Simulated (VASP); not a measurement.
# BP in VASP: further runs

The runs below take BP through single point, with r2SCAN.

Everything below comes from runs of VASP 6.6.1. Logs are shortened: lines on timing, memory, paths and dates and some standing lists are left out, and cuts for length are marked.

**1. The cell of the first run**

The structure is cubic, space group F-43m (No. 216). The conventional cell has a = 4.537 Å, b = 4.537 Å, c = 4.537 Å, α = 90.00°, β = 90.00°, γ = 90.00°. B (site symmetry -43m) has 4 P at 1.96 Å within 2.6 Å. Within 2.6 Å of P (site symmetry -43m) lie 4 B at 1.96 Å.

**2. Single point, r2SCAN**

POSCAR

```
BP
1.0
    0.0000000000      2.2682576044      2.2682576044
    2.2682576044      0.0000000000      2.2682576044
    2.2682576044      2.2682576044      0.0000000000
B P
1 1
Direct
    0.0000000000      0.0000000000      0.0000000000
    0.7500000000      0.7500000000      0.7500000000
```

INCAR.step1

```
SYSTEM = BP
ALGO = Normal
EDIFF = 1E-5
ENCUT = 550
GGA = PE
GGA_COMPAT = .False.
ISMEAR = 0
LASPH = .True.
LCHARG = .False.
LREAL = .False.
LWAVE = .True.
NBANDS = 11
NELM = 120
PREC = Accurate
SIGMA = 0.01
```

INCAR.step2

```
SYSTEM = BP
ALGO = Normal
EDIFF = 1E-6
ENCUT = 550
GGA_COMPAT = .False.
ISIF = 2
ISMEAR = 0
ISTART = 1
LASPH = .True.
LCHARG = .False.
LMIXTAU = .True.
LREAL = .False.
LWAVE = .False.
METAGGA = R2SCAN
NBANDS = 11
NELM = 120
PREC = Accurate
SIGMA = 0.01
```

KPOINTS

```
k-points
0
Gamma
  8 8 8
  0 0 0
```

Potentials or basis: VASP PAW PBE potentials, release 64 (B, P).

Launch:

```sh
$ cat potpaw_PBE.64/B/POTCAR potpaw_PBE.64/P/POTCAR > POTCAR
$ cp INCAR.step1 INCAR
$ mpirun -np 1 vasp_std > vasp.out
$ cp INCAR.step2 INCAR
$ mpirun -np 1 vasp_std > vasp.out
```

OUTCAR:

```text
SYSTEM = BP
   EDIFF = 1E-6
   ENCUT = 550
   ISIF = 2
   ISMEAR = 0
   ISTART = 1
   LASPH = .True.
   LREAL = .False.
   METAGGA = R2SCAN
   NELM = 120
   PREC = Accurate

 ion  position               nearest neighbor table
   1  0.000  0.000  0.000-   2 1.96   2 1.96   2 1.96   2 1.96
   2  0.750  0.750  0.750-   1 1.96   1 1.96   1 1.96   1 1.96

  LATTYP: Found a face centered cubic cell.
 ALAT       =     4.5365152088

  Lattice vectors:

 A1 = (   0.0000000000,   2.2682576044,   2.2682576044)
 A2 = (   2.2682576044,   0.0000000000,   2.2682576044)
 A3 = (   2.2682576044,   2.2682576044,   0.0000000000)

Analysis of symmetry for initial positions (statically):
=====================================================================
 Subroutine PRICEL returns:
 Original cell was already a primitive cell.

 Routine SETGRP: Setting up the symmetry group for a
 face centered cubic supercell.

 Subroutine GETGRP returns: Found 24 space group operations
 (whereof 24 operations were pure point group operations)
 out of a pool of 48 trial point group operations.

The static configuration has the point symmetry T_d .

Analysis of symmetry for dynamics (positions and initial velocities):
=====================================================================
 Subroutine PRICEL returns:
 Original cell was already a primitive cell.

 Routine SETGRP: Setting up the symmetry group for a
 face centered cubic supercell.

 Subroutine GETGRP returns: Found 24 space group operations
 (whereof 24 operations were pure point group operations)
 out of a pool of 48 trial point group operations.

The dynamic configuration has the point symmetry T_d .

 Subroutine INISYM returns: Found 24 space group operations
 (whereof 24 operations are pure point group operations),
 and found     1 'primitive' translations

----------------------------------------------------------------------------------------

                                     Primitive cell

  volume of cell :      23.3403

  direct lattice vectors                    reciprocal lattice vectors
     0.000000000  2.268257604  2.268257604    -0.220433516  0.220433516  0.220433516
     2.268257604  0.000000000  2.268257604     0.220433516 -0.220433516  0.220433516
     2.268257604  2.268257604  0.000000000     0.220433516  0.220433516 -0.220433516

  length of vectors
     3.207800667  3.207800667  3.207800667     0.381802050  0.381802050  0.381802050

  position of ions in fractional coordinates (direct lattice)
     0.000000000  0.000000000  0.000000000
     0.750000000  0.750000000  0.750000000

  ion indices of the primitive-cell ions
   primitive index   ion index
                 1           1
                 2           2

----------------------------------------------------------------------------------------

 KPOINTS: k-points

Automatic generation of k-mesh.
 Grid dimensions read from file:
 generate k-points for:    8    8    8

 Generating k-lattice:

  Cartesian coordinates                     Fractional coordinates (reciprocal lattice)
    -0.027554190  0.027554190  0.027554190     0.125000000  0.000000000  0.000000000
     0.027554190 -0.027554190  0.027554190     0.000000000  0.125000000  0.000000000
     0.027554190  0.027554190 -0.027554190     0.000000000  0.000000000  0.125000000

  Length of vectors
     0.047725256  0.047725256  0.047725256

  Shift w.r.t. Gamma in fractional coordinates (k-lattice)
     0.000000000  0.000000000  0.000000000

 Subroutine IBZKPT returns following result:
 ===========================================

 Found     29 irreducible k-points:

 Following reciprocal coordinates:
            Coordinates               Weight
  0.000000  0.000000  0.000000      1.000000
  0.125000  0.000000  0.000000      8.000000
  0.250000  0.000000  0.000000      8.000000
  0.375000  0.000000  0.000000      8.000000
  0.500000  0.000000  0.000000      4.000000
  0.125000  0.125000  0.000000      6.000000
[... 16 lines left out ...]
  0.500000  0.250000  0.125000     48.000000
 -0.375000  0.250000  0.125000     24.000000
 [... further k-points ...]
   k-points           NKPTS =     29   k-points in BZ     NKDIM =     29   number of bands    NBANDS=     11
   number of dos      NEDOS =    301   number of ions     NIONS =      2
   total plane-waves  NPLWV =  21952
   dimension x,y,z NGX =    28 NGY =   28 NGZ =   28
   dimension x,y,z NGXF=    56 NGYF=   56 NGZF=   56
   ions per type =               1   1
   NGX,Y,Z   is equivalent  to a cutoff of  14.51, 14.51, 14.51 a.u.
   NGXF,Y,Z  is equivalent  to a cutoff of  29.02, 29.02, 29.02 a.u.
 SYSTEM =  BP
   PREC   = accura    normal or accurate (medium, high low for compatibility)
   ISTART =      1    job   : 0-new  1-cont  2-samecut
   ICHARG =      0    charge: 1-file 2-atom 10-const
   ISPIN  =      1    spin polarized calculation?
   LNONCOLLINEAR =      F non collinear calculations
   LSORBIT =      F    spin-orbit coupling
   LASPH  =      T    aspherical Exc in radial PAW
   ENCUT  =  550.0 eV  40.42 Ry    6.36 a.u.   6.13  6.13  6.13*2*pi/ulx,y,z
   NELM   =    120;   NELMIN=  2; NELMDL=  0     # of ELM steps
   EDIFF  = 0.1E-05   stopping-criterion for ELM
   LREAL  =      F    real-space projection
   EDIFFG = 0.1E-04   stopping-criterion for IOM
   NSW    =      0    number of steps for IOM
   IBRION =     -1    ionic relax: 0-MD 1-quasi-New 2-CG
   NFREE  =      0    steps in history (QN), initial steepest desc. (CG)
   ISIF   =      2    stress and relaxation
   ISYM   =      2    0-nonsym 1-usesym 2-fastsym
   POTIM  = 0.5000    time-step for ionic-motion
   TEBEG  =    0.0;   TEEND  =   0.0 temperature during run
   PSTRESS=    0.0 pullay stress
   NELECT =       8.0000    total number of electrons
   NUPDOWN=      -1.0000    fix difference up-down
   EMIN   =  10.00;   EMAX   =-10.00  energy-range for DOS
   EFERMI =   0.00;   METHOD = LEGACY
   ISMEAR =     0;   SIGMA  =   0.01  broadening in eV -4-tet -1-fermi 0-gaus
   EFERMI_NEDOS =   21; number of points for ismear=-14 and -15
   IALGO  =     38    algorithm
   IMIX   =      4    mixing-type and parameters
     AMIX     =   0.40;   BMIX     =  1.00
     AMIX_MAG =   1.60;   BMIX_MAG =  1.00
  volume/ion in A,a.u.               =      11.67        78.75
  Fermi-wavevector in a.u.,A,eV,Ry     =   1.145695  2.165050 17.859247  1.312618
  Thomas-Fermi vector in A             =   2.282383
   LORBIT       =      0    0 simple, 1 ext, 2 COOP (PROOUT), +10 PAW based schemes
   METAGGA = R2SCAN    functional components
   LHFCALC =     F    Hartree Fock is set to
   AEXX    =    0.0000 exact exchange contribution
   IVDW    =     0    specifies the selected vdW correction
   LEPSILON=     F    determine dielectric tensor
   LRPA    =     F    only Hartree local field effects (RPA)
 non-spin polarized calculation
 Gauss-broadening in eV      SIGMA  =   0.01
  energy-cutoff  :      550.00
  volume of cell :       23.34
 maximum number of plane-waves:       701
 NGX is ok and might be reduce to    28
   NGX = 13   NGY = 13   NGZ = 13

 number of electron       8.0000000 magnetization

 Free energy of the ion-electron system (eV)
  ---------------------------------------------------
  ext. energy  EPLUGINS =         0.00000000
  ---------------------------------------------------
  free energy    TOTEN  =       -17.31052813 eV

  energy without entropy =      -17.31052813  energy(sigma->0) =      -17.31052813

 E-fermi :   7.5538     XC(G=0): -11.5049

 val. band max:        7.4009945284   @ k =   0.0000   0.0000   0.0000
 cond. band min:       8.8770080670   @ k =   0.3750   0.3750   0.0000
 fundamental gap:      1.4760135386
 Fermi energy:         7.5537587273

 k-point     1 :       0.0000    0.0000    0.0000
  band No.  band energies     occupation
      1      -8.8671      2.00000
      2       7.4010      2.00000
      3       7.4010      2.00000
      4       7.4010      2.00000
      5      11.0430      0.00000
      6      11.0430      0.00000
      7      11.0430      0.00000
      8      15.4276      0.00000
      9      19.8124      0.00000
     10      20.0505      0.00000
     11      20.0505      0.00000

 k-point     2 :       0.1250    0.0000    0.0000
  band No.  band energies     occupation
      1      -8.5715      2.00000
      2       5.4482      2.00000
      3       6.9478      2.00000
      4       6.9478      2.00000
      5      11.6498      0.00000
      6      11.6735      0.00000
      7      11.6735      0.00000
      8      16.2477      0.00000
      9      19.1515      0.00000
     10      19.1515      0.00000
     11      20.6789      0.00000

 k-point     3 :       0.2500    0.0000    0.0000
  band No.  band energies     occupation
      1      -7.7043      2.00000
      2       2.2995      2.00000
      3       6.2164      2.00000
      4       6.2164      2.00000
      5      11.7623      0.00000
      6      12.4933      0.00000
      7      12.4933      0.00000
      8      17.7975      0.00000
      9      18.9180      0.00000
     10      18.9180      0.00000
     11      21.3401      0.00000

 k-point     4 :       0.3750    0.0000    0.0000
  band No.  band energies     occupation
      1      -6.3774      2.00000
      2      -0.5678      2.00000
      3       5.7090      2.00000
      4       5.7090      2.00000
      5      11.6151      0.00000
      6      12.5472      0.00000
      7      12.5472      0.00000
      8      18.3765      0.00000
      9      20.7129      0.00000
     10      20.7129      0.00000
     11      22.1779      0.00000

 k-point     5 :       0.5000    0.0000    0.0000
  band No.  band energies     occupation
      1      -5.3713      2.00000
      2      -2.1061      2.00000
      3       5.5349      2.00000
      4       5.5349      2.00000
      5      11.5454      0.00000
      6      12.4319      0.00000
      7      12.4319      0.00000
      8      18.3241      0.00000
      9      22.8915      0.00000
     10      22.8915      0.00000
     11      23.2725      0.00000
[... 211 lines left out ...]
 k-point    21 :       0.5000    0.5000    0.0000
  band No.  band energies     occupation
      1      -3.7016      2.00000
      2      -1.7312      2.00000
      3       3.0528      2.00000
      4       3.0528      2.00000
      5       8.9390      0.00000
      6       9.3092      0.00000
      7      20.4740      0.00000
      8      20.4740      0.00000
      9      23.8121      0.00000
     10      25.0122      0.00000
     11      26.2886      0.00000

 k-point    22 :       0.3750    0.2500    0.1250
  band No.  band energies     occupation
      1      -6.9423      2.00000
      2       2.1877      2.00000
      3       3.4134      2.00000
      4       5.3114      2.00000
      5      11.1643      0.00000
      6      13.8239      0.00000
      7      14.0732      0.00000
      8      15.4513      0.00000
      9      19.7055      0.00000
     10      22.1805      0.00000
     11      24.0501      0.00000

 k-point    23 :       0.5000    0.2500    0.1250
  band No.  band energies     occupation
      1      -5.6452      2.00000
      2      -0.0908      2.00000
      3       2.7218      2.00000
      4       4.5046      2.00000
      5      11.8609      0.00000
      6      13.2592      0.00000
      7      15.2593      0.00000
      8      16.3073      0.00000
      9      20.6881      0.00000
     10      21.5995      0.00000
     11      25.5051      0.00000

 k-point    24 :      -0.3750    0.2500    0.1250
  band No.  band energies     occupation
      1      -4.6686      2.00000
      2      -1.5135      2.00000
      3       2.6347      2.00000
      4       4.1183      2.00000
      5      11.9612      0.00000
      6      12.9633      0.00000
      7      16.3053      0.00000
      8      17.9172      0.00000
      9      18.4934      0.00000
     10      22.7137      0.00000
     11      25.2131      0.00000

 [... further k-points ...]

------------------------ aborting loop because EDIFF is reached ----------------------------------------

  FORCE on cell =-STRESS in cart. coord.  units (eV):
  Direction    XX          YY          ZZ          XY          YZ          ZX
  --------------------------------------------------------------------------------------
  -------------------------------------------------------------------------------------
  Total       -0.0724682     -0.0724682     -0.0724682     -0.0000000     -0.0000000      0.0000000
  in kB       -4.9745195     -4.9745195     -4.9745195     -0.0000000     -0.0000000      0.0000000
  external PRESSURE =      -4.9745195 kB  Pullay stress =       0.0000000 kB

 VOLUME and BASIS-vectors are now :
 -----------------------------------------------------------------------------
  energy-cutoff  :      550.00
  volume of cell :       23.34
      direct lattice vectors                 reciprocal lattice vectors
     0.000000000  2.268257604  2.268257604    -0.220433516  0.220433516  0.220433516
     2.268257604  0.000000000  2.268257604     0.220433516 -0.220433516  0.220433516
     2.268257604  2.268257604  0.000000000     0.220433516  0.220433516 -0.220433516

 POSITION                                       TOTAL-FORCE (eV/Angst)
 -----------------------------------------------------------------------------------
      0.00000      0.00000      0.00000        -0.000000     -0.000000     -0.000000
      3.40239      3.40239      3.40239         0.000000      0.000000      0.000000
 -----------------------------------------------------------------------------------
    total drift:                                0.000000      0.000000      0.000000

  FREE ENERGIE OF THE ION-ELECTRON SYSTEM (eV)
  ---------------------------------------------------
  free  energy   TOTEN  =       -17.3105281347 eV

  energy  without entropy=      -17.3105281347  energy(sigma->0) =      -17.31052813
```

Wall time 43 s (1 thread of AMD EPYC (Zen 3), shared host); peak memory 0.13 GiB.

What came out:

| Property | Result |
| --- | --- |
| Free energy | -17.3105 eV |
| Pressure | -0.5 GPa |
| Band gap on the k mesh | 1.48 eV (least direct gap 3.64 eV) |

Levels at points of the mesh, in eV from the valence-band top:
| k point | band 1 | band 2 | band 3 | band 4 | band 5 | band 6 | band 7 | band 8 | band 9 |
| --- | --- | --- | --- | --- | --- | --- | --- | --- | --- |
| (0.00, 0.00, 0.00) | -16.27 | 0.00 | 0.00 | 0.00 | 3.64 | 3.64 | 3.64 | 8.03 | 12.41 |
| (0.50, 0.00, 0.00) | -12.77 | -9.51 | -1.87 | -1.87 | 4.14 | 5.03 | 5.03 | 10.92 | 15.49 |
| (0.50, 0.50, 0.00) | -11.10 | -9.13 | -4.35 | -4.35 | 1.54 | 1.91 | 13.07 | 13.07 | 16.41 |

Caveat: the PAW data sets were made with another functional, which shifts forces and pressure a little.

**3. Single point, r2SCAN**

This run uses another cell than the first one, of 11.85 Å³/atom.

POSCAR

```
BP
1.0
    0.0000000000      2.2795988924      2.2795988924
    2.2795988924      0.0000000000      2.2795988924
    2.2795988924      2.2795988924      0.0000000000
B P
1 1
Direct
    0.0000000000      0.0000000000      0.0000000000
    0.7500000000      0.7500000000      0.7500000000
```

INCAR.step1

```
PREC     = Accurate       # precision mode
ENCUT    = 550            # plane-wave cutoff, eV
ISMEAR   = 0              # smearing method
SIGMA    = 0.01           # smearing width, eV
LREAL    = False          # projectors in reciprocal space
LASPH    = True           # aspherical terms in the spheres
NELM     = 120            # most SCF steps
NBANDS   = 11             # bands
GGA      = PE             # functional
ALGO     = Normal         # electronic algorithm
EDIFF    = 1E-5           # SCF threshold, eV
LWAVE    = True           # write WAVECAR
LCHARG   = False          # write CHGCAR
GGA_COMPAT= False
```

INCAR.step2

```
PREC     = Accurate       # precision mode
ENCUT    = 550            # plane-wave cutoff, eV
EDIFF    = 1E-6           # SCF threshold, eV
ISMEAR   = 0              # smearing method
SIGMA    = 0.01           # smearing width, eV
LREAL    = False          # projectors in reciprocal space
LASPH    = True           # aspherical terms in the spheres
NELM     = 120            # most SCF steps
ALGO     = Normal         # electronic algorithm
ISIF     = 2              # what is computed and relaxed
LWAVE    = False          # write WAVECAR
LCHARG   = False          # write CHGCAR
METAGGA  = R2SCAN         # meta-GGA
LMIXTAU  = True         
NBANDS   = 11             # bands
ISTART   = 1            
GGA_COMPAT= False
```

KPOINTS

```
regular mesh
0
Gamma
  8 8 8
```

Potentials or basis: VASP PAW PBE potentials, release 64 (B, P).

Launch:

```sh
$ cat potpaw_PBE.64/B/POTCAR potpaw_PBE.64/P/POTCAR > POTCAR
$ cp INCAR.step1 INCAR
$ mpirun -np 1 vasp_std > vasp.out
$ cp INCAR.step2 INCAR
$ mpirun -np 1 vasp_std > vasp.out
```

Run time: 44 s. Hardware: 1 thread of Intel Xeon 8481C, shared host; peak memory 0.16 GiB.

Results (log left out):

```yaml
Free_energy: -17.3070 eV
Pressure: -2.9 GPa
Band_gap_on_the_k_mesh: 1.49 eV (least direct gap 3.62 eV)
```

Levels at points of the mesh, in eV from the valence-band top:
```tsv
k point	band 2	band 3	band 4	band 5	band 6	band 7
(0.00, 0.00, 0.00)	0.00	0.00	0.00	3.62	3.62	3.62
(0.50, 0.00, 0.00)	-9.40	-1.85	-1.85	4.05	5.02	5.02
(0.50, 0.50, 0.00)	-9.05	-4.29	-4.29	1.57	1.92	12.93
```

Caveat: the PAW data sets were made with another functional, which shifts forces and pressure a little.

(Part 1 of 2 ends here.)
